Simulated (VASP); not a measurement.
# Nb5As4Pd4 (I4/m) in VASP: single point with r2SCAN

Aim: the single point of Nb5As4Pd4 with r2SCAN.

Program: VASP 6.6.1. These are calculated values, not measurements. Logs are shortened: lines on timing, memory, paths and dates and some standing lists are left out, and cuts for length are marked.

### 1 The cell of the first run

Symmetry: I4/m, No. 87, tetragonal system. The conventional cell has a = 10.475 Å, b = 10.475 Å, c = 3.758 Å, α = 90.00°, β = 90.00°, γ = 90.00°. Within 3.6 Å of Nb (site symmetry m) lie 5 As at 2.63 to 2.94 Å and 4 Pd at 2.94 to 3.07 Å and 6 Nb at 3.00 to 3.58 Å. Nb (site symmetry 4/m) has 4 As at 2.65 Å and 8 Nb at 3.00 Å within 3.5 Å. Within 3.2 Å of As (site symmetry m) lie 3 Pd at 2.44 to 2.51 Å and 6 Nb at 2.63 to 2.94 Å. Within 3.2 Å of Pd (site symmetry m) lie 3 As at 2.44 to 2.51 Å and 5 Pd at 2.87 to 3.06 Å and 4 Nb at 2.94 to 3.07 Å.

### 2 Single point, r2SCAN

POSCAR

```
Nb5As4Pd4
1.0
   -5.2376027100      5.2376027100      1.8789347900
    5.2376027100     -5.2376027100      1.8789347900
    5.2376027100      5.2376027100     -1.8789347900
Nb As Pd
5 4 4
Direct
    0.3818193258      0.3108900093      0.6927093351
    0.3108900093      0.6181806742      0.9290706836
    0.6181806742      0.6891099907      0.3072906649
    0.6891099907      0.3818193258      0.0709293164
    0.0000000000      0.0000000000      0.0000000000
    0.2441288027      0.0666835555      0.3108123582
    0.0666835555      0.7558711973      0.8225547528
    0.7558711973      0.9333164445      0.6891876418
    0.9333164445      0.2441288027      0.1774452472
    0.1106347058      0.4047209188      0.5153556247
    0.4047209188      0.8893652942      0.2940862130
    0.8893652942      0.5952790812      0.4846443753
    0.5952790812      0.1106347058      0.7059137870
```

INCAR.step1

```
SYSTEM = Nb5As4Pd4
PREC = Accurate
ENCUT = 550
ISMEAR = -1
SIGMA = 0.1
LREAL = .FALSE.
LASPH = .TRUE.
NELM = 120
NBANDS = 74
GGA = PE
ALGO = Normal
EDIFF = 1E-5
LWAVE = .TRUE.
LCHARG = .FALSE.
GGA_COMPAT = .FALSE.
KPAR = 4
```

INCAR.step2

```
SYSTEM = Nb5As4Pd4
PREC = Accurate
ENCUT = 550
EDIFF = 1E-6
ISMEAR = -1
SIGMA = 0.1
LREAL = .FALSE.
LASPH = .TRUE.
NELM = 120
ALGO = Normal
ISIF = 2
LWAVE = .FALSE.
LCHARG = .FALSE.
METAGGA = R2SCAN
LMIXTAU = .TRUE.
NBANDS = 74
ISTART = 1
GGA_COMPAT = .FALSE.
KPAR = 4
```

KPOINTS

```
regular mesh
0
G
  6 6 6
  0 0 0
```

Potentials or basis: VASP PAW PBE potentials, release 64 (Nb_sv, As, Pd).

Started as:

```sh
$ cat potpaw_PBE.64/Nb_sv/POTCAR potpaw_PBE.64/As/POTCAR potpaw_PBE.64/Pd/POTCAR > POTCAR
$ cp INCAR.step1 INCAR
$ mpirun -np 4 vasp_std > vasp.out
$ cp INCAR.step2 INCAR
$ mpirun -np 4 vasp_std > vasp.out
```

OUTCAR:

```text
SYSTEM = Nb5As4Pd4
   PREC = Accurate
   ENCUT = 550
   EDIFF = 1E-6
   ISMEAR = -1
   LREAL = .FALSE.
   LASPH = .TRUE.
   NELM = 120
   ISIF = 2
   METAGGA = R2SCAN
   ISTART = 1

 ion  position               nearest neighbor table
   1  0.382  0.311  0.693-   8 2.63   8 2.63   7 2.76   7 2.76   6 2.94  12 2.94  12 2.94   5 3.00
                             5 3.00  10 3.01  13 3.07
   2  0.311  0.618  0.929-   9 2.63   9 2.63   8 2.76   8 2.76   7 2.94  13 2.94  13 2.94   5 3.00
                             5 3.00  11 3.01  10 3.07
   3  0.618  0.689  0.307-   6 2.63   6 2.63   9 2.76   9 2.76   8 2.94  10 2.94  10 2.94   5 3.00
                             5 3.00  12 3.01  11 3.07
   4  0.689  0.382  0.071-   7 2.63   7 2.63   6 2.76   6 2.76   9 2.94  11 2.94  11 2.94   5 3.00
                             5 3.00  13 3.01  12 3.07
   5  0.000  0.000  0.000-   7 2.65   9 2.65   8 2.65   6 2.65   2 3.00   4 3.00   4 3.00   2 3.00
                             3 3.00   1 3.00   3 3.00   1 3.00
   6  0.244  0.067  0.311-  12 2.44  12 2.44  11 2.51   3 2.63   3 2.63   5 2.65   4 2.76   4 2.76
                             1 2.94
   7  0.067  0.756  0.823-  13 2.44  13 2.44  12 2.51   4 2.63   4 2.63   5 2.65   1 2.76   1 2.76
                             2 2.94
   8  0.756  0.933  0.689-  10 2.44  10 2.44  13 2.51   1 2.63   1 2.63   5 2.65   2 2.76   2 2.76
                             3 2.94
   9  0.933  0.244  0.177-  11 2.44  11 2.44  10 2.51   2 2.63   2 2.63   5 2.65   3 2.76   3 2.76
                             4 2.94
  10  0.111  0.405  0.515-   8 2.44   8 2.44   9 2.51  13 2.87  13 2.87  11 2.87  11 2.87   3 2.94
                             3 2.94   1 3.01  12 3.06   2 3.07
  11  0.405  0.889  0.294-   9 2.44   9 2.44   6 2.51  12 2.87  12 2.87  10 2.87  10 2.87   4 2.94
                             4 2.94   2 3.01  13 3.06   3 3.07
  12  0.889  0.595  0.485-   6 2.44   6 2.44   7 2.51  11 2.87  11 2.87  13 2.87  13 2.87   1 2.94
                             1 2.94   3 3.01  10 3.06   4 3.07
  13  0.595  0.111  0.706-   7 2.44   7 2.44   8 2.51  10 2.87  10 2.87  12 2.87  12 2.87   2 2.94
                             2 2.94   4 3.01  11 3.06   1 3.07

  LATTYP: Found a body centered tetragonal cell.
 ALAT       =    10.4752054200
 C/A-ratio  =     0.3587394642

  Lattice vectors:

 A1 = (  -5.2376027100,   5.2376027100,   1.8789347900)
 A2 = (   5.2376027100,  -5.2376027100,   1.8789347900)
 A3 = (   5.2376027100,   5.2376027100,  -1.8789347900)

Analysis of symmetry for initial positions (statically):
=====================================================================
 Subroutine PRICEL returns:
 Original cell was already a primitive cell.

 Routine SETGRP: Setting up the symmetry group for a
 body centered tetragonal supercell.

 Subroutine GETGRP returns: Found  8 space group operations
 (whereof  8 operations were pure point group operations)
 out of a pool of 16 trial point group operations.

The static configuration has the point symmetry C_4h.

Analysis of symmetry for dynamics (positions and initial velocities):
=====================================================================
 Subroutine PRICEL returns:
 Original cell was already a primitive cell.

 Routine SETGRP: Setting up the symmetry group for a
 body centered tetragonal supercell.

 Subroutine GETGRP returns: Found  8 space group operations
 (whereof  8 operations were pure point group operations)
 out of a pool of 16 trial point group operations.

The dynamic configuration has the point symmetry C_4h.

 Subroutine INISYM returns: Found  8 space group operations
 (whereof  8 operations are pure point group operations),
 and found     1 'primitive' translations

----------------------------------------------------------------------------------------

                                     Primitive cell

  volume of cell :     206.1754

  direct lattice vectors                    reciprocal lattice vectors
    -5.237602710  5.237602710  1.878934790     0.000000000  0.095463522  0.266108224
     5.237602710 -5.237602710  1.878934790     0.095463522  0.000000000  0.266108224
     5.237602710  5.237602710 -1.878934790     0.095463522  0.095463522  0.000000000

  length of vectors
     7.641685694  7.641685694  7.641685694     0.282713408  0.282713408  0.135005807

  position of ions in fractional coordinates (direct lattice)
     0.381819326  0.310890009  0.692709335
     0.310890009  0.618180674  0.929070684
     0.618180674  0.689109991  0.307290665
[... 41 lines left out ...]

  Length of vectors
     0.047118901  0.047118901  0.022500968

  Shift w.r.t. Gamma in fractional coordinates (k-lattice)
     0.000000000  0.000000000  0.000000000

 Subroutine IBZKPT returns following result:
 ===========================================

 Found     36 irreducible k-points:

 Following reciprocal coordinates:
            Coordinates               Weight
  0.000000  0.000000  0.000000      1.000000
  0.166667  0.000000  0.000000      8.000000
  0.333333  0.000000  0.000000      8.000000
  0.500000 -0.000000  0.000000      4.000000
  0.166667  0.166667  0.000000      8.000000
  0.333333  0.166667 -0.000000      8.000000
[... 16 lines left out ...]
 -0.333333  0.333333 -0.166667      4.000000
 -0.166667  0.333333  0.166667      8.000000
 [... further k-points ...]
   k-points           NKPTS =     36   k-points in BZ     NKDIM =     36   number of bands    NBANDS=     74
   number of dos      NEDOS =    301   number of ions     NIONS =     13
   total plane-waves  NPLWV = 216000
   dimension x,y,z NGX =    60 NGY =   60 NGZ =   60
   dimension x,y,z NGXF=   120 NGYF=  120 NGZF=  120
   ions per type =               5   4   4
   NGX,Y,Z   is equivalent  to a cutoff of  13.05, 13.05, 13.05 a.u.
   NGXF,Y,Z  is equivalent  to a cutoff of  26.11, 26.11, 26.11 a.u.
 SYSTEM =  Nb5As4Pd4
   PREC   = accura    normal or accurate (medium, high low for compatibility)
   ISTART =      1    job   : 0-new  1-cont  2-samecut
   ICHARG =      0    charge: 1-file 2-atom 10-const
   ISPIN  =      1    spin polarized calculation?
   LNONCOLLINEAR =      F non collinear calculations
   LSORBIT =      F    spin-orbit coupling
   LASPH  =      T    aspherical Exc in radial PAW
   ENCUT  =  550.0 eV  40.42 Ry    6.36 a.u.  14.61 14.61 14.61*2*pi/ulx,y,z
   NELM   =    120;   NELMIN=  2; NELMDL=  0     # of ELM steps
   EDIFF  = 0.1E-05   stopping-criterion for ELM
   LREAL  =      F    real-space projection
   EDIFFG = 0.1E-04   stopping-criterion for IOM
   NSW    =      0    number of steps for IOM
   IBRION =     -1    ionic relax: 0-MD 1-quasi-New 2-CG
   NFREE  =      0    steps in history (QN), initial steepest desc. (CG)
   ISIF   =      2    stress and relaxation
   ISYM   =      2    0-nonsym 1-usesym 2-fastsym
   POTIM  = 0.5000    time-step for ionic-motion
   TEBEG  =    0.0;   TEEND  =   0.0 temperature during run
   PSTRESS=    0.0 pullay stress
   NELECT =     125.0000    total number of electrons
   NUPDOWN=      -1.0000    fix difference up-down
   EMIN   =  10.00;   EMAX   =-10.00  energy-range for DOS
   EFERMI =   0.00;   METHOD = LEGACY
   ISMEAR =    -1;   SIGMA  =   0.10  broadening in eV -4-tet -1-fermi 0-gaus
   EFERMI_NEDOS =   21; number of points for ismear=-14 and -15
   IALGO  =     38    algorithm
   IMIX   =      4    mixing-type and parameters
     AMIX     =   0.40;   BMIX     =  1.00
     AMIX_MAG =   1.60;   BMIX_MAG =  1.00
  volume/ion in A,a.u.               =      15.86       107.03
  Fermi-wavevector in a.u.,A,eV,Ry     =   1.385583  2.618372 26.121015  1.919840
  Thomas-Fermi vector in A             =   2.509980
   LORBIT       =      0    0 simple, 1 ext, 2 COOP (PROOUT), +10 PAW based schemes
   METAGGA = R2SCAN    functional components
   LHFCALC =     F    Hartree Fock is set to
   AEXX    =    0.0000 exact exchange contribution
   IVDW    =     0    specifies the selected vdW correction
   LEPSILON=     F    determine dielectric tensor
   LRPA    =     F    only Hartree local field effects (RPA)
 non-spin polarized calculation
  energy-cutoff  :      550.00
  volume of cell :      206.18
 maximum number of plane-waves:      6071
 NGX is ok and might be reduce to    60
   NGX = 29   NGY = 29   NGZ = 29

 number of electron     125.0000004 magnetization

 Free energy of the ion-electron system (eV)
  ---------------------------------------------------
  ext. energy  EPLUGINS =         0.00000000
  ---------------------------------------------------
  free energy    TOTEN  =      -282.27654644 eV

  energy without entropy =     -282.08803225  energy(sigma->0) =     -282.18228935

 E-fermi :  11.1187     XC(G=0): -13.4857

 val. band max:       11.0936269875   @ k =  -0.3333  -0.3333   0.3333
 cond. band min:      11.1237689203   @ k =  -0.1667   0.3333   0.0000
 fundamental gap:      0.0301419327
 Fermi energy:        11.1186727870

 k-point     1 :       0.0000    0.0000    0.0000
  band No.  band energies     occupation
      1     -46.2583      2.00000
      2     -46.2326      2.00000
      3     -46.2326      2.00000
      4     -46.2291      2.00000
      5     -45.6697      2.00000
      6     -21.7886      2.00000
[... 1837 lines left out ...]
     73      13.4524      0.00000
     74      13.6527      0.00000

 [... further k-points ...]

------------------------ aborting loop because EDIFF is reached ----------------------------------------

  FORCE on cell =-STRESS in cart. coord.  units (eV):
  Direction    XX          YY          ZZ          XY          YZ          ZX
  --------------------------------------------------------------------------------------
  -------------------------------------------------------------------------------------
  Total        4.9559030      4.9559030      5.4949686      0.0000006      0.0000000      0.0000000
  in kB       38.5120444     38.5120444     42.7010934      0.0000045      0.0000000      0.0000000
  external PRESSURE =      39.9083940 kB  Pullay stress =       0.0000000 kB

 VOLUME and BASIS-vectors are now :
 -----------------------------------------------------------------------------
  energy-cutoff  :      550.00
  volume of cell :      206.18
      direct lattice vectors                 reciprocal lattice vectors
    -5.237602710  5.237602710  1.878934790     0.000000000  0.095463522  0.266108224
     5.237602710 -5.237602710  1.878934790     0.095463522  0.000000000  0.266108224
     5.237602710  5.237602710 -1.878934790     0.095463522  0.095463522  0.000000000

 POSITION                                       TOTAL-FORCE (eV/Angst)
 -----------------------------------------------------------------------------------
      3.25664      3.99964      0.00000         0.008303     -0.001305      0.000000
      6.47557      3.25664     -0.00000         0.001305      0.008303      0.000000
      1.98097      1.23797      1.87893        -0.008303      0.001305     -0.000000
     -1.23797      1.98097      1.87893        -0.001305     -0.008303     -0.000000
      0.00000      0.00000      0.00000        -0.000000     -0.000000      0.000000
      0.69852      2.55730     -0.00000        -0.002246     -0.021823      0.000000
      7.91791      0.69852      0.00000         0.021823     -0.002246     -0.000000
      4.53908      2.68030      1.87893         0.002246      0.021823     -0.000000
     -2.68030      4.53908      1.87893        -0.021823      0.002246      0.000000
      4.23953      1.15892     -0.00000        -0.003735      0.007599      0.000000
      4.07868     -0.99807      1.87893        -0.007599     -0.003735      0.000000
      0.99807      4.07868      1.87893         0.003735     -0.007599      0.000000
      1.15892      6.23567      0.00000         0.007599      0.003735     -0.000000
 -----------------------------------------------------------------------------------
    total drift:                                0.000000      0.000000     -0.000000

  FREE ENERGIE OF THE ION-ELECTRON SYSTEM (eV)
  ---------------------------------------------------
  free  energy   TOTEN  =      -282.2765464424 eV

  energy  without entropy=     -282.0880322502  energy(sigma->0) =     -282.18228935
```

It took 16 min on 4 MPI ranks of Intel Xeon Platinum 8375C at 2.90GHz (Ice Lake), shared host; peak memory 0.85 GiB.

What came out:

* Free energy: -282.2765 eV
* Pressure: 4.0 GPa
* Largest force: 0.022 eV/Å
* Band gap on the k mesh: zero (an odd number of electrons rules out a gap without spin polarisation)

Forces on the atoms (eV/Å):
```
Nb   0.008 -0.001  0.000
Nb   0.001  0.008  0.000
Nb  -0.008  0.001  0.000
Nb  -0.001 -0.008  0.000
Nb   0.000  0.000  0.000
As  -0.002 -0.022  0.000
As   0.022 -0.002  0.000
As   0.002  0.022  0.000
As  -0.022  0.002  0.000
Pd  -0.004  0.008  0.000
Pd  -0.008 -0.004  0.000
Pd   0.004 -0.008  0.000
Pd   0.008  0.004  0.000
```

Levels at points of the mesh, in eV from the Fermi level:
```tsv
k point	band 59	band 60	band 61	band 62	band 63	band 64	band 65	band 66
(0.00, 0.00, 0.00)	-0.49	-0.49	-0.47	-0.35	-0.35	0.04	0.55	0.89
(0.50, 0.00, 0.00)	-1.62	-0.85	-0.76	-0.36	-0.17	0.92	0.97	1.05
(0.50, 0.50, 0.00)	-1.05	-0.83	-0.60	-0.31	-0.05	0.23	0.39	0.51
(0.50, 0.50, 0.50)	-0.79	-0.61	-0.61	-0.09	-0.09	-0.03	-0.03	0.68
```

Caveat: the cell stands under pressure; the PAW data sets were made with another functional, which shifts forces and pressure a little.
